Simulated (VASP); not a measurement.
# BaNbNO2 (P4/mmm) in VASP: notebook

BaNbNO2 is run at these levels: PBEsol+U; tasks: single point.

All numbers are computed with VASP 6.6.1; they aren't measurements. Logs are shortened: lines on timing, memory, paths and dates and some standing lists are left out, and cuts for length are marked.

## Step 1: The cell of the first run

Symmetry: P4/mmm, No. 123, tetragonal system. Conventional cell: a = 4.169 Å, b = 4.169 Å, c = 4.151 Å, α = 90.00°, β = 90.00°, γ = 90.00°. Within 3.9 Å of Ba (site symmetry 4/mmm) lie 8 O at 2.94 Å and 4 N at 2.95 Å and 8 Nb at 3.61 Å. Nb (site symmetry 4/mmm) has 2 N at 2.08 Å and 4 O at 2.08 Å within 2.7 Å. Within 2.7 Å of N (site symmetry 4/mmm) lie 2 Nb at 2.08 Å. Within 2.8 Å of O (site symmetry mmm) lie 2 Nb at 2.08 Å.

## Step 2: Single point, PBEsol+U

INCAR reads:

```
SYSTEM = BaNbNO2
ALGO     = Normal         ! electronic algorithm
EDIFF    = 1E-6           ! SCF threshold, eV
ENCUT    = 520            ! plane-wave cutoff, eV
GGA      = PS             ! functional
ISIF     = 2              ! what is computed and relaxed
ISMEAR   = 0              ! smearing method
LASPH    = .TRUE.         ! aspherical terms in the spheres
LCHARG   = .FALSE.        ! write CHGCAR
LDAU     = .TRUE.         ! DFT+U
LDAUJ    = 0 0 0 0      
LDAUL    = -1 2 -1 -1     ! shell
LDAUPRINT= 1            
LDAUTYPE = 2            
LDAUU    = 0 6 0 0        ! U, eV
LMAXMIX  = 4              ! l up to which the mixer works
LREAL    = .FALSE.        ! projectors in reciprocal space
LWAVE    = .FALSE.        ! write WAVECAR
NBANDS   = 28             ! bands
NELM     = 150            ! most SCF steps
PREC     = Accurate       ! precision mode
SIGMA    = 0.01           ! smearing width, eV
```

KPOINTS reads:

```
k-points
0
G
  4 4 4
  0 0 0
```

POSCAR reads:

```
BaNbNO2
1.0
    4.1690040000      0.0000000000      0.0000000000
    0.0000000000      4.1690040000      0.0000000000
    0.0000000000      0.0000000000      4.1512080000
Ba Nb N O
1 1 1 2
Direct
    0.0000000000      0.0000000000      0.0000000000
    0.5000000000      0.5000000000      0.5000000000
    0.5000000000      0.5000000000      0.0000000000
    0.0000000000      0.5000000000      0.5000000000
    0.5000000000      0.0000000000      0.5000000000
```

Potentials or basis: VASP PAW PBE potentials, release 64 (Ba_sv, Nb_sv, N, O).

Command:

```bash
cat potpaw_PBE.64/Ba_sv/POTCAR potpaw_PBE.64/Nb_sv/POTCAR potpaw_PBE.64/N/POTCAR potpaw_PBE.64/O/POTCAR > POTCAR
mpirun -np 1 vasp_std > vasp.out
```

OUTCAR:

```text
SYSTEM = BaNbNO2
   EDIFF = 1E-6
   ENCUT = 520
   GGA = PS
   ISIF = 2
   ISMEAR = 0
   LASPH = .TRUE.
   LREAL = .FALSE.
   NELM = 150
   PREC = Accurate

 ion  position               nearest neighbor table
   1  0.000  0.000  0.000-   4 2.94   5 2.94   4 2.94   5 2.94   4 2.94   4 2.94   5 2.94   5 2.94
                             3 2.95   3 2.95   3 2.95   3 2.95   2 3.61   2 3.61   2 3.61   2 3.61
   2  0.500  0.500  0.500-   3 2.08   3 2.08   5 2.08   4 2.08   5 2.08   4 2.08   1 3.61   1 3.61
                             1 3.61   1 3.61   1 3.61   1 3.61   1 3.61   1 3.61
   3  0.500  0.500  0.000-   2 2.08   2 2.08   1 2.95   1 2.95   1 2.95   1 2.95
   4  0.000  0.500  0.500-   2 2.08   2 2.08   1 2.94   1 2.94   1 2.94   1 2.94
   5  0.500  0.000  0.500-   2 2.08   2 2.08   1 2.94   1 2.94   1 2.94   1 2.94

  LATTYP: Found a simple tetragonal cell.
 ALAT       =     4.1690040000
 C/A-ratio  =     0.9957313545

  Lattice vectors:

 A1 = (   4.1690040000,   0.0000000000,   0.0000000000)
 A2 = (   0.0000000000,   4.1690040000,   0.0000000000)
 A3 = (   0.0000000000,   0.0000000000,   4.1512080000)

Analysis of symmetry for initial positions (statically):
=====================================================================
 Subroutine PRICEL returns:
 Original cell was already a primitive cell.

 Routine SETGRP: Setting up the symmetry group for a
 simple tetragonal supercell.

 Subroutine GETGRP returns: Found 16 space group operations
 (whereof 16 operations were pure point group operations)
 out of a pool of 16 trial point group operations.

The static configuration has the point symmetry D_4h.

Analysis of symmetry for dynamics (positions and initial velocities):
=====================================================================
 Subroutine PRICEL returns:
 Original cell was already a primitive cell.

 Routine SETGRP: Setting up the symmetry group for a
 simple tetragonal supercell.

 Subroutine GETGRP returns: Found 16 space group operations
 (whereof 16 operations were pure point group operations)
 out of a pool of 16 trial point group operations.

The dynamic configuration has the point symmetry D_4h.

 Subroutine INISYM returns: Found 16 space group operations
 (whereof 16 operations are pure point group operations),
 and found     1 'primitive' translations

----------------------------------------------------------------------------------------

                                     Primitive cell

  volume of cell :      72.1505

  direct lattice vectors                    reciprocal lattice vectors
     4.169004000  0.000000000  0.000000000     0.239865445  0.000000000  0.000000000
     0.000000000  4.169004000  0.000000000     0.000000000  0.239865445  0.000000000
     0.000000000  0.000000000  4.151208000     0.000000000  0.000000000  0.240893735

  length of vectors
     4.169004000  4.169004000  4.151208000     0.239865445  0.239865445  0.240893735

  position of ions in fractional coordinates (direct lattice)
     0.000000000  0.000000000  0.000000000
     0.500000000  0.500000000  0.500000000
     0.500000000  0.500000000  0.000000000
     0.000000000  0.500000000  0.500000000
     0.500000000  0.000000000  0.500000000

  ion indices of the primitive-cell ions
   primitive index   ion index
                 1           1
                 2           2
                 3           3
                 4           4
                 5           5

----------------------------------------------------------------------------------------

 KPOINTS: k-points

Automatic generation of k-mesh.
 Grid dimensions read from file:
 generate k-points for:    4    4    4

 Generating k-lattice:

  Cartesian coordinates                     Fractional coordinates (reciprocal lattice)
     0.059966361  0.000000000  0.000000000     0.250000000  0.000000000  0.000000000
     0.000000000  0.059966361  0.000000000     0.000000000  0.250000000  0.000000000
     0.000000000  0.000000000  0.060223434     0.000000000  0.000000000  0.250000000

  Length of vectors
     0.059966361  0.059966361  0.060223434

  Shift w.r.t. Gamma in fractional coordinates (k-lattice)
     0.000000000  0.000000000  0.000000000

 Subroutine IBZKPT returns following result:
 ===========================================

 Found     18 irreducible k-points:

 Following reciprocal coordinates:
            Coordinates               Weight
  0.000000  0.000000  0.000000      1.000000
  0.250000  0.000000  0.000000      4.000000
  0.500000  0.000000  0.000000      2.000000
  0.250000  0.250000  0.000000      4.000000
  0.500000  0.250000  0.000000      4.000000
  0.500000  0.500000  0.000000      1.000000
[... 10 lines left out ...]
  0.500000  0.250000  0.500000      4.000000
  0.500000  0.500000  0.500000      1.000000
   k-points           NKPTS =     18   k-points in BZ     NKDIM =     18   number of bands    NBANDS=     28
   number of dos      NEDOS =    301   number of ions     NIONS =      5
   total plane-waves  NPLWV =  32768
   dimension x,y,z NGX =    32 NGY =   32 NGZ =   32
   dimension x,y,z NGXF=    64 NGYF=   64 NGZF=   64
   ions per type =               1   1   1   2
   NGX,Y,Z   is equivalent  to a cutoff of  12.76, 12.76, 12.82 a.u.
   NGXF,Y,Z  is equivalent  to a cutoff of  25.52, 25.52, 25.63 a.u.
 SYSTEM =  BaNbNO2
   PREC   = accura    normal or accurate (medium, high low for compatibility)
   ISTART =      0    job   : 0-new  1-cont  2-samecut
   ICHARG =      2    charge: 1-file 2-atom 10-const
   ISPIN  =      1    spin polarized calculation?
   LNONCOLLINEAR =      F non collinear calculations
   LSORBIT =      F    spin-orbit coupling
   LASPH  =      T    aspherical Exc in radial PAW
   ENCUT  =  520.0 eV  38.22 Ry    6.18 a.u.   7.75  7.75  7.72*2*pi/ulx,y,z
   NELM   =    150;   NELMIN=  2; NELMDL= -5     # of ELM steps
   EDIFF  = 0.1E-05   stopping-criterion for ELM
   LREAL  =      F    real-space projection
   EDIFFG = 0.1E-04   stopping-criterion for IOM
   NSW    =      0    number of steps for IOM
   IBRION =     -1    ionic relax: 0-MD 1-quasi-New 2-CG
   NFREE  =      0    steps in history (QN), initial steepest desc. (CG)
   ISIF   =      2    stress and relaxation
   ISYM   =      2    0-nonsym 1-usesym 2-fastsym
   POTIM  = 0.5000    time-step for ionic-motion
   TEBEG  =    0.0;   TEEND  =   0.0 temperature during run
   PSTRESS=    0.0 pullay stress
   NELECT =      40.0000    total number of electrons
   NUPDOWN=      -1.0000    fix difference up-down
   EMIN   =  10.00;   EMAX   =-10.00  energy-range for DOS
   EFERMI =   0.00;   METHOD = LEGACY
   ISMEAR =     0;   SIGMA  =   0.01  broadening in eV -4-tet -1-fermi 0-gaus
   EFERMI_NEDOS =   21; number of points for ismear=-14 and -15
   IALGO  =     38    algorithm
   IMIX   =      4    mixing-type and parameters
     AMIX     =   0.40;   BMIX     =  1.00
     AMIX_MAG =   1.60;   BMIX_MAG =  1.00
  volume/ion in A,a.u.               =      14.43        97.38
  Fermi-wavevector in a.u.,A,eV,Ry     =   1.344875  2.541444 24.608690  1.808688
  Thomas-Fermi vector in A             =   2.472833
   LORBIT       =      0    0 simple, 1 ext, 2 COOP (PROOUT), +10 PAW based schemes
 LDA+U is selected, type is set to LDAUTYPE =  2
   angular momentum for each species LDAUL =    -1    2   -1   -1
   U (eV)           for each species LDAUU =   0.0  6.0  0.0  0.0
   J (eV)           for each species LDAUJ =   0.0  0.0  0.0  0.0
   GGA     = PS    functional components
   LHFCALC =     F    Hartree Fock is set to
   AEXX    =    0.0000 exact exchange contribution
   IVDW    =     0    specifies the selected vdW correction
   LEPSILON=     F    determine dielectric tensor
   LRPA    =     F    only Hartree local field effects (RPA)
 non-spin polarized calculation
 Gauss-broadening in eV      SIGMA  =   0.01
  energy-cutoff  :      520.00
  volume of cell :       72.15
 maximum number of plane-waves:      1956
 NGX is ok and might be reduce to    32
   NGX = 15   NGY = 15   NGZ = 15

atom =   2  type =  2  l = 2

 onsite density matrix

spin component  1

  0.0862 -0.0000  0.0000 -0.0000  0.0000
 -0.0000  0.1437  0.0000 -0.0000  0.0000
  0.0000  0.0000  0.2475 -0.0000 -0.0000
 -0.0000 -0.0000 -0.0000  0.1437  0.0000
  0.0000  0.0000 -0.0000  0.0000  0.1760

spin component  2

  0.0862 -0.0000  0.0000 -0.0000  0.0000
 -0.0000  0.1437  0.0000 -0.0000  0.0000
  0.0000  0.0000  0.2475 -0.0000 -0.0000
 -0.0000 -0.0000 -0.0000  0.1437  0.0000
  0.0000  0.0000 -0.0000  0.0000  0.1760

 occupancies and eigenvectors

  o =  0.0862  v =  1.0000  0.0000  0.0000  0.0000  0.0000  0.0000  0.0000  0.0000  0.0000  0.0000      0.0000  0.0000  0.0000  0.0000  0.0000  0.0000  0.0000  0.0000  0.0000  0.0000
  o =  0.0862  v =  0.0000  0.0000  0.0000  0.0000  0.0000  1.0000  0.0000  0.0000  0.0000  0.0000      0.0000  0.0000  0.0000  0.0000  0.0000  0.0000  0.0000  0.0000  0.0000  0.0000
  o =  0.1437  v =  0.0000 -0.9833  0.0000 -0.1820  0.0000  0.0000  0.0000  0.0000  0.0000  0.0000      0.0000  0.0000  0.0000  0.0000  0.0000  0.0000  0.0000  0.0000  0.0000  0.0000
  o =  0.1437  v =  0.0000  0.0000  0.0000  0.0000  0.0000  0.0000 -0.9833  0.0000 -0.1820  0.0000      0.0000  0.0000  0.0000  0.0000  0.0000  0.0000  0.0000  0.0000  0.0000  0.0000
  o =  0.1437  v =  0.0000 -0.1820  0.0000  0.9833  0.0000  0.0000  0.0000  0.0000  0.0000  0.0000      0.0000  0.0000  0.0000  0.0000  0.0000  0.0000  0.0000  0.0000  0.0000  0.0000
  o =  0.1437  v =  0.0000  0.0000  0.0000  0.0000  0.0000  0.0000 -0.1820  0.0000  0.9833  0.0000      0.0000  0.0000  0.0000  0.0000  0.0000  0.0000  0.0000  0.0000  0.0000  0.0000
  o =  0.1760  v =  0.0000  0.0000 -0.0000 -0.0000  1.0000  0.0000  0.0000  0.0000  0.0000  0.0000      0.0000  0.0000  0.0000  0.0000  0.0000  0.0000  0.0000  0.0000  0.0000  0.0000
  o =  0.1760  v =  0.0000  0.0000  0.0000  0.0000  0.0000  0.0000  0.0000 -0.0000 -0.0000  1.0000      0.0000  0.0000  0.0000  0.0000  0.0000  0.0000  0.0000  0.0000  0.0000  0.0000
  o =  0.2475  v =  0.0000  0.0000  0.0000  0.0000  0.0000  0.0000 -0.0000 -1.0000  0.0000 -0.0000      0.0000  0.0000  0.0000  0.0000  0.0000  0.0000  0.0000  0.0000  0.0000  0.0000
  o =  0.2475  v =  0.0000 -0.0000 -1.0000  0.0000 -0.0000  0.0000  0.0000  0.0000  0.0000  0.0000      0.0000  0.0000  0.0000  0.0000  0.0000  0.0000  0.0000  0.0000  0.0000  0.0000

 number of electron      40.0000007 magnetization

 Free energy of the ion-electron system (eV)
  ---------------------------------------------------
  ext. energy  EPLUGINS =         0.00000000
  ---------------------------------------------------
  free energy    TOTEN  =       -39.00542223 eV

  energy without entropy =      -39.00542223  energy(sigma->0) =      -39.00542223

 E-fermi :   5.4396     XC(G=0): -11.2491

 val. band max:        5.3671065077   @ k =   0.0000   0.0000   0.0000
 cond. band min:       6.0243295921   @ k =   0.0000   0.0000   0.0000
 fundamental gap:      0.6572230843
 Fermi energy:         5.4395978920

 k-point     1 :       0.0000    0.0000    0.0000
  band No.  band energies     occupation
      1     -51.7714      2.00000
      2     -27.8637      2.00000
      3     -27.8637      2.00000
      4     -27.5006      2.00000
      5     -20.8355      2.00000
      6     -12.9073      2.00000
[... 20 lines left out ...]
     27       9.3724      0.00000
     28      11.2630      0.00000

 k-point     2 :       0.2500    0.0000    0.0000
  band No.  band energies     occupation
      1     -51.7708      2.00000
      2     -27.9025      2.00000
      3     -27.8624      2.00000
      4     -27.4993      2.00000
      5     -20.8014      2.00000
      6     -12.8494      2.00000
[... 488 lines left out ...]
 k-point    18 :       0.5000    0.5000    0.5000
  band No.  band energies     occupation
      1     -51.7681      2.00000
      2     -27.9332      2.00000
      3     -27.9332      2.00000
      4     -27.5359      2.00000
      5     -20.6797      2.00000
      6     -12.0425      2.00000
[... 20 lines left out ...]
     27      13.4974      0.00000
     28      13.6197      0.00000

------------------------ aborting loop because EDIFF is reached ----------------------------------------

  FORCE on cell =-STRESS in cart. coord.  units (eV):
  Direction    XX          YY          ZZ          XY          YZ          ZX
  --------------------------------------------------------------------------------------
  -------------------------------------------------------------------------------------
  Total       -2.5210313     -2.5210313     -2.0042648      0.0000000      0.0000000      0.0000000
  in kB      -55.9821657    -55.9821657    -44.5068205      0.0000000      0.0000000      0.0000000
  external PRESSURE =     -52.1570506 kB  Pullay stress =       0.0000000 kB

 VOLUME and BASIS-vectors are now :
 -----------------------------------------------------------------------------
  energy-cutoff  :      520.00
  volume of cell :       72.15
      direct lattice vectors                 reciprocal lattice vectors
     4.169004000  0.000000000  0.000000000     0.239865445  0.000000000  0.000000000
     0.000000000  4.169004000  0.000000000     0.000000000  0.239865445  0.000000000
     0.000000000  0.000000000  4.151208000     0.000000000  0.000000000  0.240893735

 POSITION                                       TOTAL-FORCE (eV/Angst)
 -----------------------------------------------------------------------------------
      0.00000      0.00000      0.00000         0.000000      0.000000      0.000000
      2.08450      2.08450      2.07560         0.000000      0.000000      0.000000
      2.08450      2.08450      0.00000         0.000000      0.000000      0.000000
      0.00000      2.08450      2.07560         0.000000      0.000000      0.000000
      2.08450      0.00000      2.07560         0.000000      0.000000      0.000000
 -----------------------------------------------------------------------------------
    total drift:                                0.000000     -0.000000     -0.000000

  FREE ENERGIE OF THE ION-ELECTRON SYSTEM (eV)
  ---------------------------------------------------
  free  energy   TOTEN  =       -39.0054222287 eV

  energy  without entropy=      -39.0054222287  energy(sigma->0) =      -39.00542223
```

It took 82 s on 1 thread of AMD EPYC 7R13, shared host; peak memory 0.17 GiB.

What came out:

```yaml
Free_energy: -39.0054 eV
Pressure: -5.2 GPa
Band_gap_on_the_k_mesh: 0.66 eV, direct
```

Stress tensor (GPa, compression positive):
```
-5.60  0.00  0.00
 0.00 -5.60  0.00
 0.00  0.00 -4.45
```

Levels at points of the mesh, in eV from the valence-band top:
```
           k point  band 17  band 18  band 19  band 20  band 21  band 22  band 23  band 24
(0.00, 0.00, 0.00)    -2.55    -0.16    -0.16     0.00     0.66     0.67     0.67     3.31
(0.50, 0.00, 0.00)    -3.56    -1.62    -0.98    -0.23     0.95     3.00     3.01     4.21
(0.50, 0.50, 0.00)    -1.95    -0.58    -0.34    -0.34     3.03     3.03     3.86     5.86
(0.00, 0.00, 0.50)    -2.70    -2.70    -1.99    -1.99     0.94     3.92     4.28     4.28
(0.50, 0.00, 0.50)    -2.86    -2.79    -2.62    -0.36     3.02     4.18     4.21     4.38
(0.50, 0.50, 0.50)    -3.83    -1.88    -0.14    -0.14     4.14     4.50     4.50     4.85
```

Eigenvalues of the final occupation matrices:
```tsv
site	spin	trace	eigenvalues
site 2 d	1	0.80	0.09 0.14 0.14 0.18 0.25
site 2 d	2	0.80	0.09 0.14 0.14 0.18 0.25
```

Caveat: the PAW data sets were made with another functional, which shifts forces and pressure a little; spin-orbit coupling is left out, which moves the levels of the heavy elements. A k mesh can miss the band edges.

## Step 3: Single point, PBEsol+U

INCAR reads:

```
SYSTEM = BaNbNO2
PREC = Accurate
ENCUT = 520
EDIFF = 1E-7
ISMEAR = 0
SIGMA = 0.01
LREAL = .False.
LASPH = .True.
NELM = 150
ALGO = Normal
ISIF = 2
LWAVE = .False.
LCHARG = .True.
LMAXMIX = 4
LDAU = .True.
LDAUTYPE = 2
LDAUL = -1 2 -1 -1
LDAUU = 0 8 0 0
LDAUJ = 0 0 0 0
LDAUPRINT = 1
GGA = PS
LELF = .True.
LVHAR = .True.
NBANDS = 28
```

KPOINTS reads:

```
Automatic mesh
0
Gamma
  4 4 4
  0 0 0
```

POSCAR is that of step 2.

Potentials or basis: VASP PAW PBE potentials, release 64 (Ba_sv, Nb_sv, N, O).

Command:

```bash
cat potpaw_PBE.64/Ba_sv/POTCAR potpaw_PBE.64/Nb_sv/POTCAR potpaw_PBE.64/N/POTCAR potpaw_PBE.64/O/POTCAR > POTCAR
mpirun -np 1 vasp_std > vasp.out
```

Wall time 98 s (1 thread of AMD EPYC 7R13, shared host); peak memory 0.17 GiB.

It converged, with:

* Free energy: -37.7358 eV
* Pressure: -4.2 GPa
* Band gap on the k mesh: 0.91 eV, direct

Stress tensor (GPa, compression positive):
```
-4.73  0.00  0.00
 0.00 -4.73  0.00
 0.00  0.00 -3.23
```

Levels at points of the mesh, in eV from the valence-band top:
| k point | band 17 | band 18 | band 19 | band 20 | band 21 | band 22 | band 23 | band 24 |
| --- | --- | --- | --- | --- | --- | --- | --- | --- |
| (0.00, 0.00, 0.00) | -2.54 | -0.11 | -0.11 | 0.00 | 0.91 | 0.91 | 0.93 | 3.34 |
| (0.50, 0.00, 0.00) | -3.49 | -1.57 | -0.93 | -0.23 | 1.21 | 3.26 | 3.29 | 4.41 |
| (0.50, 0.50, 0.00) | -1.92 | -0.60 | -0.28 | -0.28 | 3.28 | 3.28 | 4.16 | 5.99 |
| (0.00, 0.00, 0.50) | -2.70 | -2.70 | -1.86 | -1.86 | 1.24 | 4.19 | 4.52 | 4.52 |
| (0.50, 0.00, 0.50) | -2.77 | -2.75 | -2.60 | -0.29 | 3.30 | 4.42 | 4.47 | 4.51 |
| (0.50, 0.50, 0.50) | -3.76 | -1.85 | -0.06 | -0.06 | 4.46 | 4.51 | 4.51 | 5.12 |

Eigenvalues of the final occupation matrices:
| site | spin | trace | eigenvalues |
| --- | --- | --- | --- |
| site 2 d | 1 | 0.74 | 0.08 0.13 0.13 0.16 0.23 |
| site 2 d | 2 | 0.74 | 0.08 0.13 0.13 0.16 0.23 |

Caveat: the PAW data sets were made with another functional, which shifts forces and pressure a little; spin-orbit coupling is left out, which moves the levels of the heavy elements.
